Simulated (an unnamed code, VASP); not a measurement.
# Al6Ge8O25 (glassy 73GeO2-27Al2O3 (mol %)) in two plane-wave programs

Wanted: the spread between two codes on one cell, functional and k mesh. The cell is taken from a series of runs on this material, whose earlier steps may have relaxed, scaled, displaced or heated it; both programs get it as it stands.

Calculated with the unnamed code; plane waves, with VASP 6.6.1 beside it; PBE.

## (1) Set-up

The cell holds 117 atoms: 24 Ge, 18 Al and 75 O. Cell: a = 11.752 Å, b = 11.752 Å, c = 11.752 Å, α = 90.0°, β = 90.0°, γ = 90.0°. As first built, before any earlier steps moved the atoms or strained the cell (in the runner's words): 117 atoms (24 Ge, 18 Al, 75 O) placed at random at 3.46 g/cm^3, melted at 4000 K for 10 ps at fixed volume with the Morse and Coulomb pair potential with partial charges (Pedone, Malavasi, Menziani, Cormack and Segre, J. Phys. Chem. B 110, 11780 (2006)). Quenched from 4000 K to 300 K at 10 K/ps and fixed volume, held 10 ps at zero pressure. The cell carries charge +1.

## (2) the unnamed code: single point, PBE

The unnamed code runs on its PAW soft_1 files.

With cell and atoms fixed, the geometry can't cause a difference; cores, projectors, grids and the points listed under the comparison can.

Input file input.yaml:

```yaml
crystal:
  lattice:
    - [11.75225, 0.0, 0.0]
    - [0.0, 11.75225, 0.0]
    - [0.0, 0.0, 11.75225]
  atoms:
    - { symbol: Ge, position: [0.37173, 0.37015, 0.51285] }
    - { symbol: Ge, position: [0.04239, 0.27301, 0.34559] }
    - { symbol: Ge, position: [0.31997, 0.92412, 0.74715] }
    - { symbol: Ge, position: [0.32681, 0.20335, 0.73752] }
    - { symbol: Ge, position: [0.56261, 0.65936, 0.71223] }
    - { symbol: Ge, position: [0.26827, 0.81156, 0.51214] }
    - { symbol: Ge, position: [0.67682, 0.91088, 0.70936] }
    - { symbol: Ge, position: [0.88517, 0.18133, 0.12605] }
    - { symbol: Ge, position: [0.63173, 0.49682, 0.51135] }
    - { symbol: Ge, position: [0.92991, 0.91538, 0.19295] }
    - { symbol: Ge, position: [0.64884, 0.18163, 0.27328] }
    - { symbol: Ge, position: [0.44332, 0.54524, 0.09945] }
    - { symbol: Ge, position: [0.28146, 0.59274, 0.65293] }
    - { symbol: Ge, position: [0.65939, 0.7304, 0.35844] }
    - { symbol: Ge, position: [0.22667, 0.57437, 0.93143] }
    - { symbol: Ge, position: [0.97285, 0.1071, 0.63983] }
    - { symbol: Ge, position: [0.71065, 0.78797, 0.09235] }
    - { symbol: Ge, position: [0.94197, 0.52757, 0.70569] }
    - { symbol: Ge, position: [0.90959, 0.66092, 0.45314] }
    - { symbol: Ge, position: [0.58815, 0.26739, 0.76445] }
    - { symbol: Ge, position: [0.89075, 0.94963, 0.85002] }
    - { symbol: Ge, position: [0.62664, 0.49703, 0.90623] }
    - { symbol: Ge, position: [0.70395, 0.1332, 0.5506] }
    - { symbol: Ge, position: [0.02168, 0.90678, 0.44655] }
    - { symbol: Al, position: [0.47204, 0.10139, 0.10788] }
    - { symbol: Al, position: [0.09299, 0.33187, 0.71506] }
    - { symbol: Al, position: [0.48949, 0.95936, 0.33335] }
    - { symbol: Al, position: [0.36823, 0.74455, 0.26336] }
    - { symbol: Al, position: [0.8543, 0.32736, 0.86805] }
    - { symbol: Al, position: [0.51675, 0.95047, 0.94146] }
[... 81 atom lines left out ...]
    - { symbol: O, position: [0.74368, 0.4036, 0.48407] }
    - { symbol: O, position: [0.45458, 0.63712, 0.21158] }
    - { symbol: O, position: [0.59028, 0.79929, 0.66696] }
    - { symbol: O, position: [0.36441, 0.60007, 0.98285] }
    - { symbol: O, position: [0.35594, 0.43424, 0.16723] }
    - { symbol: O, position: [0.06763, 0.46496, 0.65474] }
total_charge: 1
kpoints:
  mp_grid: { grid: [1, 1, 1] }
hamiltonian:
  xc: pbe
  pseudopotentials: { kind: paw, paw: { folder: soft_1 } }
scf:
  occupations: { method: fermi_dirac, width: 0.01 }
  lower_state_search: "off"
output:
  forces: true
  stress: true
  populations: true
  dos:
    method: { smearing: { sigma: 0.15 } }
    de: 0.1
    projected: { site_lists: { Al: [Al], Ge: [Ge], O: [O] } }
  eigenvalues: true
  write_density: true
  write_potential: true
  volumetric_format: npy
magnetization:
  spin_polarized: true
  initial_magnetization: 1
```

Run with:

```console
$ dft run input.yaml --threads 4 --pin off --max-ram 8192MiB --backend cpu --events-out ev --progress --plain --runs-dir out
```

Numbers of over 12 decimals in the logs are rounded to 6 here.

Log:

```text
Engine: dft, aarch64-unknown-linux-gnu
Pseudopotentials: kind: paw
Pseudopotential: Ge, paw, valence charge 14, recommended cutoff 420 eV (normal), soft_1/Ge.paw
Pseudopotential: Al, paw, valence charge 3, recommended cutoff 420 eV (normal), soft_1/Al.paw
Pseudopotential: O, paw, valence charge 6, recommended cutoff 420 eV (normal), soft_1/O.paw
Functional definition: PBE
  parameter kappa = 0.804
  parameter beta = 0.066725
  exchange = pbe_x(kappa = kappa, mu = beta*pi^2/3)
  correlation = pbe_c(beta = beta)
Crystal: 117 atoms, lattice volume = 1623.166 Å³
Basis set: ecut = 420 eV, 31559 PW (Γ), exchange–correlation on 160×160×160 points (8 copies of the dense FFT grid, shifted against one another)
Bands: 537, of which v1, the nominal top of the filled ones, is band 420 counted from 1 (419 counted from 0)
Symmetry: 1 space group operations
Space group: P1 (ITA 1), of the structure as read, at distance tolerance 1.2e-4 Å
Magnetic group: BNS 1.1 (UNI 1), of the structure as read, at distance tolerance 1.2e-4 Å
k-points: 1
Non-local potential: Ge, projectors of the file, l = 0: 2, l = 1: 2, l = 2: 3, l = 3: 1
Non-local potential: Al, projectors of the file, l = 0: 2, l = 1: 2, l = 2: 1
Non-local potential: O, projectors of the file, l = 0: 2, l = 1: 2, l = 2: 1
PAW form: soft (Blöchl's): semilocal exchange-correlation on the pseudo side does not see the compensation charge
PAW one-centre angular grid: Ge, 590 points (default); XC on 64 Gauss nodes
PAW one-centre angular grid: Al, 110 points (default); XC on 64 Gauss nodes
PAW one-centre angular grid: O, 110 points (default); XC on 64 Gauss nodes
Initial density: superposition of atomic densities (chi_scale 0.1, normalization cell, long waves kept (reshape's long-wave potential 0.64 eV rms))
Starting moments: Σ|m| = 1 μB on 117 of 117 sites
Initial wavefunctions: pseudopotential atomic-orbital guess
Functional: x = pbe(κ = 0.804, μ = 0.219515), c = pbe(β = 0.066725)
SCF iter   1: F=—  HF=-155409.890641 eV  |F-HF|=—  |Δ(HF+E_count)|=         —  Δρ=5.54e-2 (↑5.43e-2 ↓5.54e-2)  dr2=1.53e2  dr2_m=6.01e-1  M=1.000 μB ∫|m|=1.063 μB  β_m=1.00  ethr=3.10e-3  ⟨swp⟩=6.0  Hψ=4026  notcnv=0  defer=120
preconditioner: auto → Resta (q_TF=auto, 2.444 Å⁻¹)  ε∞=2.6  [insulator: Δε(μ)=0.095 eV  Ē_g=20.800 eV  σ=0.010 eV  W_gap=0.98  n_scr=388 (ndim 8)  ℏωp=26.7 eV  f_vac=0.088  D(μ)=2.40/eV (n_scr^D=0)  ε∞_Penn≈2.6]
spin=Collinear: Resta preconditioning applied to the charge; magnetization (m = ρ↑ − ρ↓) channel mixes plain (no charge-response kernel on spin).
SCF iter   2: F=—  HF=-155377.317601 eV  |F-HF|=—  |Δ(HF+E_count)|=         —  Δρ=3.27e-2 (↑3.04e-2 ↓3.27e-2)  dr2=4.86e1  dr2_m=4.89e-1  M=0.193 μB ∫|m|=0.389 μB  β_m=0.30  ethr=3.10e-3  ⟨swp⟩=2.0  Hψ=1779  notcnv=0  defer=220
Mixer restart at iter 2: flushing history
preconditioner: auto → Kerker (q_TF=auto, 2.444 Å⁻¹)  [metal: Δε(μ)=0.008 eV  Ē_g=20.264 eV  σ=0.010 eV  W_gap=0.19  n_scr=388 (ndim 8)  ℏωp=26.7 eV  f_vac=0.098  D(μ)=48.14/eV (n_scr^D=340)]
spin=Collinear: Kerker preconditioning applied to the charge; magnetization (m = ρ↑ − ρ↓) channel mixes plain (no charge-response kernel on spin).
SCF iter   3: F=—  HF=-155370.735138 eV  |F-HF|=—  |Δ(HF+E_count)|=    6.58e0  Δρ=2.43e-2 (↑2.21e-2 ↓2.43e-2)  dr2=2.83e1  dr2_m=3.77e-1  M=0.568 μB ∫|m|=0.734 μB  β_m=0.30  ethr=3.10e-3  ⟨swp⟩=2.0  Hψ=1134  notcnv=0  defer=220
SCF iter   4: F=—  HF=-155367.011779 eV  |F-HF|=—  |Δ(HF+E_count)|=    3.72e0  Δρ=1.70e-2 (↑1.48e-2 ↓1.70e-2)  dr2=1.45e1  dr2_m=2.99e-1  M=0.755 μB ∫|m|=0.914 μB  β_m=0.30  ethr=3.10e-3  ⟨swp⟩=2.5  Hψ=1259  notcnv=0  defer=218
SCF iter   5: F=—  HF=-155364.659751 eV  |F-HF|=—  |Δ(HF+E_count)|=    2.35e0  Δρ=1.50e-2 (↑7.69e-3 ↓1.50e-2)  dr2=9.31e0  dr2_m=3.60e-1  M=1.000 μB ∫|m|=1.106 μB  β_m=0.30  ethr=1.73e-3  ⟨swp⟩=2.0  Hψ=1324  notcnv=0  defer=218
SCF iter   6: F=—  HF=-155364.136310 eV  |F-HF|=—  |Δ(HF+E_count)|=   5.23e-1  Δρ=7.77e-3 (↑5.71e-3 ↓7.77e-3)  dr2=3.61e0  dr2_m=1.63e-1  M=0.999 μB ∫|m|=1.094 μB  β_m=0.30  ethr=1.11e-3  ⟨swp⟩=2.0  Hψ=1502  notcnv=0  defer=218
SCF iter   7: F=—  HF=-155364.121924 eV  |F-HF|=—  |Δ(HF+E_count)|=   1.44e-2  Δρ=8.01e-3 (↑3.32e-3 ↓8.01e-3)  dr2=2.64e0  dr2_m=1.91e-1  M=0.995 μB ∫|m|=1.116 μB  β_m=0.30  ethr=4.31e-4  ⟨swp⟩=2.5  Hψ=1520  notcnv=0  defer=222
SCF iter   8: F=—  HF=-155364.147078 eV  |F-HF|=—  |Δ(HF+E_count)|=   2.52e-2  Δρ=5.66e-3 (↑2.39e-3 ↓5.66e-3)  dr2=1.76e0  dr2_m=8.30e-2  M=0.998 μB ∫|m|=1.104 μB  β_m=0.30  ethr=3.14e-4  ⟨swp⟩=2.0  Hψ=1005  notcnv=0  defer=222
SCF iter   9: F=—  HF=-155364.109331 eV  |F-HF|=—  |Δ(HF+E_count)|=   3.77e-2  Δρ=3.36e-3 (↑1.61e-3 ↓3.36e-3)  dr2=8.05e-1  dr2_m=4.12e-2  M=0.998 μB ∫|m|=1.096 μB  β_m=0.30  ethr=2.09e-4  ⟨swp⟩=2.5  Hψ=1319  notcnv=0  defer=222
Mixer restart at iter 9: flushing history
[...]
--- Löwdin populations: 117 sites ---
  site symbol       q [e]    m [muB]
     0     Ge     12.4782    -0.0001
     1     Ge     12.4803    -0.0002
     2     Ge     12.4972    -0.0037
     3     Ge     12.4849    -0.0001
     4     Ge     12.4710    -0.0006
     5     Ge     12.4984    -0.0012
     6     Ge     12.4821    -0.0006
     7     Ge     12.4989    -0.0005
     8     Ge     12.4847    -0.0002
     9     Ge     12.4860    -0.0002
    10     Ge     12.4752    -0.0008
    11     Ge     12.4770    -0.0007
    12     Ge     12.4684    -0.0003
    13     Ge     12.4873    -0.0048
    14     Ge     12.4742    -0.0001
    15     Ge     12.4915    -0.0000
    16     Ge     12.4817    -0.0111
    17     Ge     12.5187    -0.0006
    18     Ge     12.4715    -0.0004
    19     Ge     12.4953    -0.0000
    20     Ge     12.5112    -0.0002
    21     Ge     12.4894    -0.0003
    22     Ge     12.4848    -0.0001
    23     Ge     12.4847    -0.0001
[...]
109      O      6.8438     0.0091
   110      O      6.6529     0.0043
   111      O      6.7537     0.0006
   112      O      6.7190     0.0205
   113      O      6.6381     0.0097
   114      O      6.6666     0.0002
   115      O      6.7560     0.0043
   116      O      6.7427     0.0009
  spilling = 0.006712 (of n_electrons = 839.000000)
```

Wall time 3.1 min (4 threads of Arm Neoverse V1, shared host); peak memory 4.2 GiB.

## (3) VASP: single point, PBE

The same cell, functional, mesh and smearing now go to VASP, with its own data sets.

Lines of VASP's logs that name or quote its potential files are left out.

Input file INCAR:

```
SYSTEM = Al6Ge8O25
PREC = Accurate
ENCUT = 600
EDIFF = 1E-06
NELM = 200
ISMEAR = -1
SIGMA = 0.01
LREAL = Auto
ALGO = Normal
GGA = PE
NELECT = 839
NBANDS = 512
ISPIN = 2
MAGMOM = -0 -0 -0 -0 -0 -0 0 -0 -0 -0 -0 -0 -0 -0 -0 -0 -0 -0 0 -0 -0 -0 -0 -0 0 0 -0 -0 -0 -0 -0 -0 -0 -0 0 -0 -0 -0 -0 -0 -0 -0 0 0 0.02 0 0 0 0 -0 0 0 0 0 -0 0 0.04 0 -0 0 0 0.14 0.06 0 0.07 0 0 0 0 0.02 0.02 0.01 0 0 0 -0 0 0.01 0 0.01 0.08 0.02 0.01 0 0 0 0.06 0 0 0 -0 0 0.03 0.01 -0 0 -0 0 0 0 0 0 0 0 0 0 0 -0 0.1 0.01 0 0 0.02 0.01 0 0 0
LORBIT = 11
LWAVE = .FALSE.
LCHARG = .FALSE.
ISIF = 2
LASPH = .TRUE.
GGA_COMPAT = .FALSE.
NCORE = 4
```

Input file POSCAR:

```
Al6Ge8O25
1.0
   11.7522500000      0.0000000000      0.0000000000
    0.0000000000     11.7522500000      0.0000000000
    0.0000000000      0.0000000000     11.7522500000
Ge Al O
24 18 75
Direct
    0.3717300000      0.3701500000      0.5128500000
    0.0423900000      0.2730100000      0.3455900000
    0.3199700000      0.9241200000      0.7471500000
    0.3268100000      0.2033500000      0.7375200000
    0.5626100000      0.6593600000      0.7122300000
    0.2682700000      0.8115600000      0.5121400000
    0.6768200000      0.9108800000      0.7093600000
    0.8851700000      0.1813300000      0.1260500000
    0.6317300000      0.4968200000      0.5113500000
    0.9299100000      0.9153800000      0.1929500000
    0.6488400000      0.1816300000      0.2732800000
    0.4433200000      0.5452400000      0.0994500000
    0.2814600000      0.5927400000      0.6529300000
    0.6593900000      0.7304000000      0.3584400000
    0.2266700000      0.5743700000      0.9314300000
    0.9728500000      0.1071000000      0.6398300000
    0.7106500000      0.7879700000      0.0923500000
    0.9419700000      0.5275700000      0.7056900000
    0.9095900000      0.6609200000      0.4531400000
    0.5881500000      0.2673900000      0.7644500000
    0.8907500000      0.9496300000      0.8500200000
    0.6266400000      0.4970300000      0.9062300000
    0.7039500000      0.1332000000      0.5506000000
    0.0216800000      0.9067800000      0.4465500000
    0.4720400000      0.1013900000      0.1078800000
    0.0929900000      0.3318700000      0.7150600000
    0.4894900000      0.9593600000      0.3333500000
    0.3682300000      0.7445500000      0.2633600000
    0.8543000000      0.3273600000      0.8680500000
    0.5167500000      0.9504700000      0.9414600000
[... 81 atom lines left out ...]
    0.7436800000      0.4036000000      0.4840700000
    0.4545800000      0.6371200000      0.2115800000
    0.5902800000      0.7992900000      0.6669600000
    0.3644100000      0.6000700000      0.9828500000
    0.3559400000      0.4342400000      0.1672300000
    0.0676300000      0.4649600000      0.6547400000
```

Input file KPOINTS:

```
Automatic mesh
0
Gamma
1 1 1
0 0 0
```

PAW data sets: Ge_d, Al and O (PBE family, release 64).

Run with:

```console
$ mpirun -np 16 vasp_gam
```

Log:

```text
[banner, memory and clock lines left out]
running   16 mpi-ranks, on    1 nodes
[...]
LDA part: xc-table for (Slater+PW92), standard interpolation
 POSCAR, INCAR and KPOINTS ok, starting setup
[...]
entering main loop
       N       E                     dE             d eps       ncg     rms          rms(c)
DAV:   1     0.288629916687E+05    0.28863E+05   -0.28683E+05  2600   0.415E+03
DAV:   2     0.602393294696E+04   -0.22839E+05   -0.21637E+05  2056   0.117E+03
DAV:   3    -0.141550535074E+00   -0.60241E+04   -0.55764E+04  2224   0.395E+02
DAV:   4    -0.862030340930E+03   -0.86189E+03   -0.84190E+03  2408   0.166E+02
DAV:   5    -0.912054645566E+03   -0.50024E+02   -0.49492E+02  2616   0.401E+01BRMIX: very serious problems
 the old and the new charge density differ
 old charge density:   840.00000 new  839.00000
    0.682E+01
DAV:   6    -0.782135078447E+03    0.12992E+03   -0.49263E+02  3272   0.110E+02    0.229E+01
DAV:   7    -0.785829309251E+03   -0.36942E+01   -0.72826E+01  2440   0.142E+01    0.157E+01
DAV:   8    -0.786045449345E+03   -0.21614E+00   -0.31293E+01  3064   0.921E+00    0.105E+01
DAV:   9    -0.785174245940E+03    0.87120E+00   -0.26975E+00  2552   0.461E+00    0.577E+00
[...]
DAV:  47    -0.784769521573E+03   -0.66932E-06   -0.12073E-05  1608   0.331E-03    0.485E-03
DAV:  48    -0.784769522937E+03   -0.13640E-05   -0.10407E-06  1304   0.248E-03    0.759E-03
DAV:  49    -0.784769522974E+03   -0.37238E-07   -0.13822E-06  1184   0.213E-03
   1 F= -.78476952E+03 E0= -.78476405E+03  d E =-.109549E-01  mag=    -1.0000
```

OUTCAR, selected parts (step 3):

```text
 magnetization (x)
# of ion       s       p       d       tot
------------------------------------------
    1        0.000   0.000   0.000   0.000
    2        0.000   0.000  -0.000   0.000
    3        0.001   0.001  -0.001   0.001
    4        0.000   0.000  -0.000   0.000
    5        0.000   0.000  -0.000   0.000
    6        0.000   0.000  -0.000   0.000
    7        0.000   0.000  -0.000  -0.000
    8        0.000   0.000  -0.000   0.000
    9        0.000   0.000   0.000   0.000
   10        0.000   0.000   0.000   0.000
   11        0.000   0.000  -0.000   0.000
   12        0.000   0.000  -0.000   0.000
   13        0.000   0.000  -0.000   0.000
[...]
--------------------------------------------------
tot         -0.004  -0.809  -0.002  -0.815

[... 2 further parts left out ...]
[key lines of the parts left out:]
E-fermi :   1.3278
```

The run ends at a pressure of -0.58 GPa, with forces up to 0.090 eV/Å.

## (4) Differences

Known differences besides the potentials themselves: VASP starts from the moments at which the unnamed code ended; the cutoff is 420 eV in the unnamed code and 600 eV in VASP (PREC = Accurate, projectors in real space); site moments are counted in spheres of each program's own size. Total energies have different zeros and are not compared.

Compared:

```tsv
quantity	unnamed code	VASP	difference
total moment (μB)	-1.00	-1.00	0.00
moment on O62 (μB)	-0.14	-0.14	0.00
moment on O109 (μB)	-0.10	-0.11	0.00
moment on O81 (μB)	-0.08	-0.09	0.00
moment on O65 (μB)	-0.07	-0.07	0.00
moment on O63 (μB)	-0.06	-0.06	0.00
moment on O87 (μB)	-0.06	-0.06	0.00
```

Forces on 7 of the 117 atoms, those with the largest forces and the largest differences (eV/Å; atoms numbered as in POSCAR):

```tsv
atom	unnamed code x, y, z	VASP x, y, z
Ge7	-0.005, -0.007, -0.006	-0.032, -0.036, -0.061
Ge8	-0.005, 0.005, 0.004	-0.047, 0.055, -0.013
Ge21	-0.005, -0.008, 0.024	0.032, -0.047, 0.070
Ge23	-0.005, 0.004, -0.006	-0.019, -0.020, -0.066
O68	0.002, 0.005, -0.004	-0.038, 0.062, -0.038
O80	-0.026, 0.010, -0.015	-0.029, 0.060, 0.023
O113	-0.016, -0.014, -0.001	-0.034, -0.042, -0.048
```

The forces differ by 22 meV/Å r.m.s., which is 87.6 % of the r.m.s. force of 0.025 eV/Å (both taken over all components). Without spin-orbit coupling the overall direction of the spins is arbitrary; the signs of the unnamed code's moments are turned here to match VASP's. The cell carries a charge of +1 e against a uniform background, so its pressure also hangs on how the neutralising background is counted, and in a defect's cell a gap may be the spacing between its levels.

## (5) Results

* r.m.s. force difference (single point, PBE): 22 meV/Å

The r.m.s. force difference is 22 meV/Å (single point, PBE), beyond the 12 meV/Å picked in this series as the mark of a large difference. What causes the difference of the single point, PBE pair stays open here. Such differences can come from data sets, numerical settings and the points named under the comparisons, not from the functional's error against experiment.

[Lines on the potential files, build, host, timing and source positions are cut from VASP's logs without a mark.]

[Logs are printed without paths, hosts, clocks, repeated set-up lines and the standing remarks that a program may print on its own settings, such as how far it seeks lower states.]

[Hosts, paths, dates, database ids (printed as entryN), source tags and the programs' standing remarks are cut or masked in the printed files.]

[VASP runs that did not converge can be left out without a line of their own.]
